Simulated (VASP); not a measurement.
**Ti2AlC: relaxation of cell and atoms with PBEsol**

The system is Ti2AlC.

```
Ti Al C
1.0
     3.05745    0.00000    0.00000
    -1.52872    2.64783    0.00000
     0.00000    0.00000   13.68598
Ti Al C
4 2 2
Direct
  0.33333 0.66667 0.08401
  0.66667 0.33333 0.58401
  0.66667 0.33333 0.91599
  0.33333 0.66667 0.41599
  0.33333 0.66667 0.75000
  0.66667 0.33333 0.25000
  0.00000 0.00000 0.00000
  0.00000 0.00000 0.50000
```

| Property | Result |
| --- | --- |
| Program | VASP 6.6.1 |
| Task | relaxation of cell and atoms |
| Functional | PBEsol |
| Potentials or basis | VASP PAW PBE potentials, release 64 (Ti_sv, Al, C) |
| Cutoff | 600 eV |
| k mesh | 12 × 12 × 4 |
| Occupations | gaussian, width 0.1 eV |
| Spin | no spin polarisation |
| Dipole correction | no |
| Further INCAR settings | ALGO = Normal; EDIFF = 1e-06; IBRION = 2; EDIFFG = -0.005; NSW = 100; ISIF = 3 |

```json
{
 "Relaxed volume": "13.63 Å³/atom",
 "Relaxed cell": "a = 3.038 Å, b = 3.038 Å, c = 13.637 Å, α = 90.00°, β = 90.00°, γ = 120.00°",
 "Space group after relaxing (to 0.1 Å)": "P6_3/mmc (No. 194)",
 "Energy gained by relaxing": "3.1 meV/atom",
 "Ionic steps": "9",
 "Pressure after relaxing": "0.0 GPa",
 "Largest force after relaxing": "0.004 eV/Å",
 "Band gap on the k mesh": "zero (bands 31 and 32 overlap by 1.75 eV)"
}
```

Forces in eV/Å, atoms in the order of the input:
```
Ti   0.000  0.000  0.004
Ti   0.000  0.000  0.004
Ti   0.000  0.000 -0.004
Ti   0.000  0.000 -0.004
Al   0.000  0.000  0.000
Al   0.000  0.000  0.000
C    0.000  0.000  0.000
C    0.000  0.000  0.000
```

The path:
```tsv
step	energy change (eV)	largest force (eV/Å)	pressure (GPa)	volume (Å³)
1	0.0000	0.3565	-3.16	110.80
2	0.0199	0.4622	4.73	106.47
3	-0.0242	0.0258	0.04	108.92
4	-0.0242	0.0187	0.07	108.88
5	-0.0246	0.0107	0.10	108.92
6	-0.0246	0.0078	0.10	108.94
7	-0.0246	0.0081	-0.06	109.07
8	-0.0247	0.0076	-0.02	109.00
9	-0.0247	0.0037	0.02	109.00
```

Final structure:
```yaml
crystal:
  lattice:
    - [3.03805, 0.00000, 0.00000]
    - [-1.51903, 2.63103, 0.00000]
    - [0.00000, 0.00000, 13.63679]
  atoms:
    - { symbol: Ti, position: [0.33333, 0.66667, 0.08332] }
    - { symbol: Ti, position: [0.66667, 0.33333, 0.58332] }
    - { symbol: Ti, position: [0.66667, 0.33333, 0.91668] }
    - { symbol: Ti, position: [0.33333, 0.66667, 0.41668] }
    - { symbol: Al, position: [0.33333, 0.66667, 0.75000] }
    - { symbol: Al, position: [0.66667, 0.33333, 0.25000] }
    - { symbol: C, position: [0.00000, 0.00000, 0.00000] }
    - { symbol: C, position: [0.00000, 0.00000, 0.50000] }
```

Levels at points of the mesh, in eV from the Fermi level:
```csv
k point,band 28,band 29,band 30,band 31,band 32,band 33,band 34,band 35,band 36,band 37
"(0.00, 0.00, 0.00)",-1.35,0.42,0.73,0.94,0.94,0.96,0.96,1.89,1.89,1.94
"(0.50, 0.00, 0.00)",-2.14,-1.32,-1.28,-0.70,-0.68,1.69,2.18,2.31,2.54,2.99
"(0.00, 0.00, 0.50)",-1.78,0.60,0.60,0.95,0.95,0.95,0.95,1.91,1.91,1.91
"(0.50, 0.00, 0.50)",-2.38,-1.29,-1.29,-0.69,-0.69,1.95,1.95,2.41,2.41,3.02
```

Run time: 16 min on 1 thread of Intel(R) Xeon(R) Platinum 8488C (Sapphire Rapids), with other jobs on the host, peak memory 0.41 GiB.

Caveat: the PAW data sets were made with another functional, which shifts forces and pressure a little.
